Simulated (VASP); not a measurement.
# Sr3BiN (Pm-3m) in VASP: single point with r2SCAN

Aim: the single point of Sr3BiN with r2SCAN.

Program: VASP 6.6.1. These are calculated values, not measurements. Logs are shortened: lines on timing, memory, paths and dates and some standing lists are left out, and cuts for length are marked.

## 1. The cell of the first run

The structure is cubic, space group Pm-3m (No. 221). Conventional cell: a = 5.235 Å, b = 5.235 Å, c = 5.235 Å, α = 90.00°, β = 90.00°, γ = 90.00°. Sr (site symmetry 4/mmm) has 2 N at 2.62 Å within 3.5 Å. Bi (site symmetry m-3m) has 12 Sr at 3.70 Å and 8 N at 4.53 Å within 4.9 Å. N (site symmetry m-3m) has 6 Sr at 2.62 Å within 3.5 Å.

## 2. Single point, r2SCAN

POSCAR

```
Sr3BiN
1.0
    5.2349400000      0.0000000000      0.0000000000
    0.0000000000      5.2349400000      0.0000000000
    0.0000000000      0.0000000000      5.2349400000
Sr Bi N
3 1 1
Direct
    0.5000000000      0.5000000000      0.0000000000
    0.0000000000      0.5000000000      0.5000000000
    0.5000000000      0.0000000000      0.5000000000
    0.0000000000      0.0000000000      0.0000000000
    0.5000000000      0.5000000000      0.5000000000
```

INCAR.step1

```
PREC = Accurate
ENCUT = 660
ISMEAR = 1
SIGMA = 0.085
LREAL = False
LASPH = True
NELM = 120
NBANDS = 33
GGA = PE
ALGO = Normal
EDIFF = 1E-5
LWAVE = True
LCHARG = False
GGA_COMPAT = False
```

INCAR.step2

```
PREC = Accurate
ENCUT = 660
EDIFF = 1E-6
ISMEAR = 1
SIGMA = 0.085
LREAL = False
LASPH = True
NELM = 120
ALGO = Normal
ISIF = 2
LWAVE = False
LCHARG = False
METAGGA = R2SCAN
LMIXTAU = True
NBANDS = 33
ISTART = 1
GGA_COMPAT = False
```

KPOINTS

```
Automatic mesh
0
Gamma
  5 5 5
```

Potentials or basis: VASP PAW PBE potentials, release 64 (Sr_sv, Bi_d, N).

Run with:

```sh
cat potpaw_PBE.64/Sr_sv/POTCAR potpaw_PBE.64/Bi_d/POTCAR potpaw_PBE.64/N/POTCAR > POTCAR
cp INCAR.step1 INCAR
mpirun -np 1 vasp_std > vasp.out
cp INCAR.step2 INCAR
mpirun -np 1 vasp_std > vasp.out
```

OUTCAR:

```text
PREC = Accurate
   ENCUT = 660
   EDIFF = 1E-6
   ISMEAR = 1
   LREAL = False
   LASPH = True
   NELM = 120
   ISIF = 2
   METAGGA = R2SCAN
   ISTART = 1

 ion  position               nearest neighbor table
   1  0.500  0.500  0.000-   5 2.62   5 2.62   4 3.70   2 3.70   2 3.70   3 3.70   3 3.70   3 3.70
                             4 3.70   3 3.70   2 3.70   4 3.70   2 3.70   4 3.70
   2  0.000  0.500  0.500-   5 2.62   5 2.62   4 3.70   1 3.70   1 3.70   4 3.70   3 3.70   4 3.70
                             4 3.70   1 3.70   3 3.70   3 3.70   1 3.70   3 3.70
   3  0.500  0.000  0.500-   5 2.62   5 2.62   4 3.70   1 3.70   1 3.70   4 3.70   1 3.70   2 3.70
                             2 3.70   1 3.70   2 3.70   4 3.70   4 3.70   2 3.70
   4  0.000  0.000  0.000-   1 3.70   2 3.70   3 3.70   2 3.70   3 3.70   1 3.70   2 3.70   2 3.70
                             1 3.70   3 3.70   3 3.70   1 3.70
   5  0.500  0.500  0.500-   1 2.62   2 2.62   3 2.62   1 2.62   3 2.62   2 2.62

  LATTYP: Found a simple cubic cell.
 ALAT       =     5.2349400000

  Lattice vectors:

 A1 = (   5.2349400000,   0.0000000000,   0.0000000000)
 A2 = (   0.0000000000,   5.2349400000,   0.0000000000)
 A3 = (   0.0000000000,   0.0000000000,   5.2349400000)

Analysis of symmetry for initial positions (statically):
=====================================================================
 Subroutine PRICEL returns:
 Original cell was already a primitive cell.

 Routine SETGRP: Setting up the symmetry group for a
 simple cubic supercell.

 Subroutine GETGRP returns: Found 48 space group operations
 (whereof 48 operations were pure point group operations)
 out of a pool of 48 trial point group operations.

The static configuration has the point symmetry O_h .

Analysis of symmetry for dynamics (positions and initial velocities):
=====================================================================
 Subroutine PRICEL returns:
 Original cell was already a primitive cell.

 Routine SETGRP: Setting up the symmetry group for a
 simple cubic supercell.

 Subroutine GETGRP returns: Found 48 space group operations
 (whereof 48 operations were pure point group operations)
 out of a pool of 48 trial point group operations.

The dynamic configuration has the point symmetry O_h .

 Subroutine INISYM returns: Found 48 space group operations
 (whereof 48 operations are pure point group operations),
 and found     1 'primitive' translations

----------------------------------------------------------------------------------------

                                     Primitive cell

  volume of cell :     143.4614

  direct lattice vectors                    reciprocal lattice vectors
     5.234940000  0.000000000  0.000000000     0.191024157  0.000000000  0.000000000
     0.000000000  5.234940000  0.000000000     0.000000000  0.191024157  0.000000000
     0.000000000  0.000000000  5.234940000     0.000000000  0.000000000  0.191024157

  length of vectors
     5.234940000  5.234940000  5.234940000     0.191024157  0.191024157  0.191024157

  position of ions in fractional coordinates (direct lattice)
     0.500000000  0.500000000  0.000000000
     0.000000000  0.500000000  0.500000000
     0.500000000  0.000000000  0.500000000
     0.000000000  0.000000000  0.000000000
     0.500000000  0.500000000  0.500000000

  ion indices of the primitive-cell ions
   primitive index   ion index
                 1           1
                 2           2
                 3           3
                 4           4
                 5           5

----------------------------------------------------------------------------------------

 KPOINTS: Automatic mesh

Automatic generation of k-mesh.
 Grid dimensions read from file:
 generate k-points for:    5    5    5

 Generating k-lattice:

  Cartesian coordinates                     Fractional coordinates (reciprocal lattice)
     0.038204831  0.000000000  0.000000000     0.200000000  0.000000000  0.000000000
     0.000000000  0.038204831  0.000000000     0.000000000  0.200000000  0.000000000
     0.000000000  0.000000000  0.038204831     0.000000000  0.000000000  0.200000000

  Length of vectors
     0.038204831  0.038204831  0.038204831

  Shift w.r.t. Gamma in fractional coordinates (k-lattice)
     0.000000000  0.000000000  0.000000000

 Subroutine IBZKPT returns following result:
 ===========================================

 Found     10 irreducible k-points:

 Following reciprocal coordinates:
            Coordinates               Weight
  0.000000  0.000000  0.000000      1.000000
  0.200000  0.000000  0.000000      6.000000
  0.400000  0.000000  0.000000      6.000000
  0.200000  0.200000  0.000000     12.000000
  0.400000  0.200000  0.000000     24.000000
  0.400000  0.400000  0.000000     12.000000
  0.200000  0.200000  0.200000      8.000000
  0.400000  0.200000  0.200000     24.000000
  0.400000  0.400000  0.200000     24.000000
  0.400000  0.400000  0.400000      8.000000
   k-points           NKPTS =     10   k-points in BZ     NKDIM =     10   number of bands    NBANDS=     33
   number of dos      NEDOS =    301   number of ions     NIONS =      5
   total plane-waves  NPLWV = 110592
   dimension x,y,z NGX =    48 NGY =   48 NGZ =   48
   dimension x,y,z NGXF=    96 NGYF=   96 NGZF=   96
   ions per type =               3   1   1
   NGX,Y,Z   is equivalent  to a cutoff of  15.24, 15.24, 15.24 a.u.
   NGXF,Y,Z  is equivalent  to a cutoff of  30.49, 30.49, 30.49 a.u.
 SYSTEM =  unknown system
   PREC   = accura    normal or accurate (medium, high low for compatibility)
   ISTART =      1    job   : 0-new  1-cont  2-samecut
   ICHARG =      0    charge: 1-file 2-atom 10-const
   ISPIN  =      1    spin polarized calculation?
   LNONCOLLINEAR =      F non collinear calculations
   LSORBIT =      F    spin-orbit coupling
   LASPH  =      T    aspherical Exc in radial PAW
   ENCUT  =  660.0 eV  48.51 Ry    6.96 a.u.  10.97 10.97 10.97*2*pi/ulx,y,z
   NELM   =    120;   NELMIN=  2; NELMDL=  0     # of ELM steps
   EDIFF  = 0.1E-05   stopping-criterion for ELM
   LREAL  =      F    real-space projection
   EDIFFG = 0.1E-04   stopping-criterion for IOM
   NSW    =      0    number of steps for IOM
   IBRION =     -1    ionic relax: 0-MD 1-quasi-New 2-CG
   NFREE  =      0    steps in history (QN), initial steepest desc. (CG)
   ISIF   =      2    stress and relaxation
   ISYM   =      2    0-nonsym 1-usesym 2-fastsym
   POTIM  = 0.5000    time-step for ionic-motion
   TEBEG  =    0.0;   TEEND  =   0.0 temperature during run
   PSTRESS=    0.0 pullay stress
   NELECT =      50.0000    total number of electrons
   NUPDOWN=      -1.0000    fix difference up-down
   EMIN   =  10.00;   EMAX   =-10.00  energy-range for DOS
   EFERMI =   0.00;   METHOD = LEGACY
   ISMEAR =     1;   SIGMA  =   0.09  broadening in eV -4-tet -1-fermi 0-gaus
   EFERMI_NEDOS =   21; number of points for ismear=-14 and -15
   IALGO  =     38    algorithm
   IMIX   =      4    mixing-type and parameters
     AMIX     =   0.40;   BMIX     =  1.00
     AMIX_MAG =   1.60;   BMIX_MAG =  1.00
  volume/ion in A,a.u.               =      28.69       193.63
  Fermi-wavevector in a.u.,A,eV,Ry     =   1.152090  2.177135 18.059172  1.327312
  Thomas-Fermi vector in A             =   2.288743
   LORBIT       =      0    0 simple, 1 ext, 2 COOP (PROOUT), +10 PAW based schemes
   METAGGA = R2SCAN    functional components
   LHFCALC =     F    Hartree Fock is set to
   AEXX    =    0.0000 exact exchange contribution
   IVDW    =     0    specifies the selected vdW correction
   LEPSILON=     F    determine dielectric tensor
   LRPA    =     F    only Hartree local field effects (RPA)
 non-spin polarized calculation
 Methfessel and Paxton  Order N= 1 SIGMA  =   0.09
  energy-cutoff  :      660.00
  volume of cell :      143.46
 maximum number of plane-waves:      5562
 NGX is ok and might be reduce to    48
   NGX = 21   NGY = 21   NGZ = 21

 number of electron      49.9999998 magnetization

 Free energy of the ion-electron system (eV)
  ---------------------------------------------------
  ext. energy  EPLUGINS =         0.00000000
  ---------------------------------------------------
  free energy    TOTEN  =      -118.33236442 eV

  energy without entropy =     -118.33248269  energy(sigma->0) =     -118.33240384

 E-fermi :   3.7880     XC(G=0):  -9.6690

 val. band max:        3.7164769211   @ k =   0.0000   0.0000   0.0000
 cond. band min:       4.2952134206   @ k =   0.0000   0.0000   0.0000
 fundamental gap:      0.5787364996
 Fermi energy:         3.7880369056

 k-point     1 :       0.0000    0.0000    0.0000
  band No.  band energies     occupation
      1     -32.8001      2.00000
      2     -32.7050      2.00000
      3     -32.7050      2.00000
      4     -18.5990      2.00000
      5     -18.5990      2.00000
      6     -18.5990      2.00000
[... 25 lines left out ...]
     32       8.5966      0.00000
     33       8.5966      0.00000

 k-point     2 :       0.2000    0.0000    0.0000
  band No.  band energies     occupation
      1     -32.7920      2.00000
      2     -32.7128      2.00000
      3     -32.7049      2.00000
      4     -18.5999      2.00000
      5     -18.5999      2.00000
      6     -18.5990      2.00000
[... 25 lines left out ...]
     32       8.1483      0.00000
     33       8.8498      0.00000

 k-point     3 :       0.4000    0.0000    0.0000
  band No.  band energies     occupation
      1     -32.7734      2.00000
      2     -32.7311      2.00000
      3     -32.7047      2.00000
      4     -18.6013      2.00000
      5     -18.6013      2.00000
      6     -18.5989      2.00000
[... 25 lines left out ...]
     32       7.5475      0.00000
     33       8.7207      0.00000

 k-point     4 :       0.2000    0.2000    0.0000
  band No.  band energies     occupation
      1     -32.7846      2.00000
      2     -32.7157      2.00000
      3     -32.7091      2.00000
      4     -18.6002      2.00000
      5     -18.5999      2.00000
      6     -18.5998      2.00000
[... 25 lines left out ...]
     32       8.1489      0.00000
     33       8.7849      0.00000

 k-point     5 :       0.4000    0.2000    0.0000
  band No.  band energies     occupation
      1     -32.7671      2.00000
      2     -32.7311      2.00000
      3     -32.7106      2.00000
      4     -18.6012      2.00000
      5     -18.6007      2.00000
      6     -18.5998      2.00000
[... 25 lines left out ...]
     32       8.1898      0.00000
     33       8.3358      0.00000

 k-point     6 :       0.4000    0.4000    0.0000
  band No.  band energies     occupation
      1     -32.7516      2.00000
      2     -32.7329      2.00000
      3     -32.7237      2.00000
      4     -18.6012      2.00000
      5     -18.6011      2.00000
      6     -18.5998      2.00000
[... 25 lines left out ...]
     32       8.2371      0.00000
     33       8.5087      0.00000

 k-point     7 :       0.2000    0.2000    0.2000
  band No.  band energies     occupation
      1     -32.7779      2.00000
      2     -32.7156      2.00000
      3     -32.7156      2.00000
      4     -18.6002      2.00000
      5     -18.6002      2.00000
      6     -18.6002      2.00000
[... 25 lines left out ...]
     32       8.6844      0.00000
     33       8.7268      0.00000

 k-point     8 :       0.4000    0.2000    0.2000
  band No.  band energies     occupation
      1     -32.7619      2.00000
      2     -32.7311      2.00000
      3     -32.7154      2.00000
      4     -18.6007      2.00000
      5     -18.6007      2.00000
      6     -18.6001      2.00000
[... 25 lines left out ...]
     32       8.3972      0.00000
     33       8.4387      0.00000

 k-point     9 :       0.4000    0.4000    0.2000
  band No.  band energies     occupation
      1     -32.7488      2.00000
      2     -32.7328      2.00000
      3     -32.7262      2.00000
      4     -18.6006      2.00000
      5     -18.6006      2.00000
      6     -18.5997      2.00000
[... 25 lines left out ...]
     32       8.2049      0.00000
     33       8.3922      0.00000

 k-point    10 :       0.4000    0.4000    0.4000
  band No.  band energies     occupation
      1     -32.7417      2.00000
      2     -32.7326      2.00000
      3     -32.7326      2.00000
      4     -18.5996      2.00000
      5     -18.5996      2.00000
      6     -18.5996      2.00000
[... 25 lines left out ...]
     32       7.7673      0.00000
     33       8.9447      0.00000

------------------------ aborting loop because EDIFF is reached ----------------------------------------

  FORCE on cell =-STRESS in cart. coord.  units (eV):
  Direction    XX          YY          ZZ          XY          YZ          ZX
  --------------------------------------------------------------------------------------
  -------------------------------------------------------------------------------------
  Total       -0.0955678     -0.0955678     -0.0955678      0.0000000      0.0000000      0.0000000
  in kB       -1.0673012     -1.0673012     -1.0673012      0.0000000      0.0000000      0.0000000
  external PRESSURE =      -1.0673012 kB  Pullay stress =       0.0000000 kB

 VOLUME and BASIS-vectors are now :
 -----------------------------------------------------------------------------
  energy-cutoff  :      660.00
  volume of cell :      143.46
      direct lattice vectors                 reciprocal lattice vectors
     5.234940000  0.000000000  0.000000000     0.191024157  0.000000000  0.000000000
     0.000000000  5.234940000  0.000000000     0.000000000  0.191024157  0.000000000
     0.000000000  0.000000000  5.234940000     0.000000000  0.000000000  0.191024157

 POSITION                                       TOTAL-FORCE (eV/Angst)
 -----------------------------------------------------------------------------------
      2.61747      2.61747      0.00000         0.000000      0.000000      0.000000
      0.00000      2.61747      2.61747         0.000000      0.000000      0.000000
      2.61747      0.00000      2.61747         0.000000      0.000000      0.000000
      0.00000      0.00000      0.00000         0.000000      0.000000      0.000000
      2.61747      2.61747      2.61747         0.000000      0.000000      0.000000
 -----------------------------------------------------------------------------------
    total drift:                                0.000000      0.000000     -0.000000

  FREE ENERGIE OF THE ION-ELECTRON SYSTEM (eV)
  ---------------------------------------------------
  free  energy   TOTEN  =      -118.3323644156 eV

  energy  without entropy=     -118.3324826930  energy(sigma->0) =     -118.33240384
```

Run time: 5.5 min. Hardware: 1 thread of Intel Xeon 8481C, shared host; peak memory 0.39 GiB.

Results:

* Free energy: -118.3324 eV
* Pressure: -0.1 GPa
* Band gap on the k mesh: 0.58 eV

Caveat: the PAW data sets were made with another functional, which shifts forces and pressure a little; spin-orbit coupling is left out, which moves the levels of the heavy elements; an odd mesh through Γ misses points on the zone boundary, where band edges can lie.
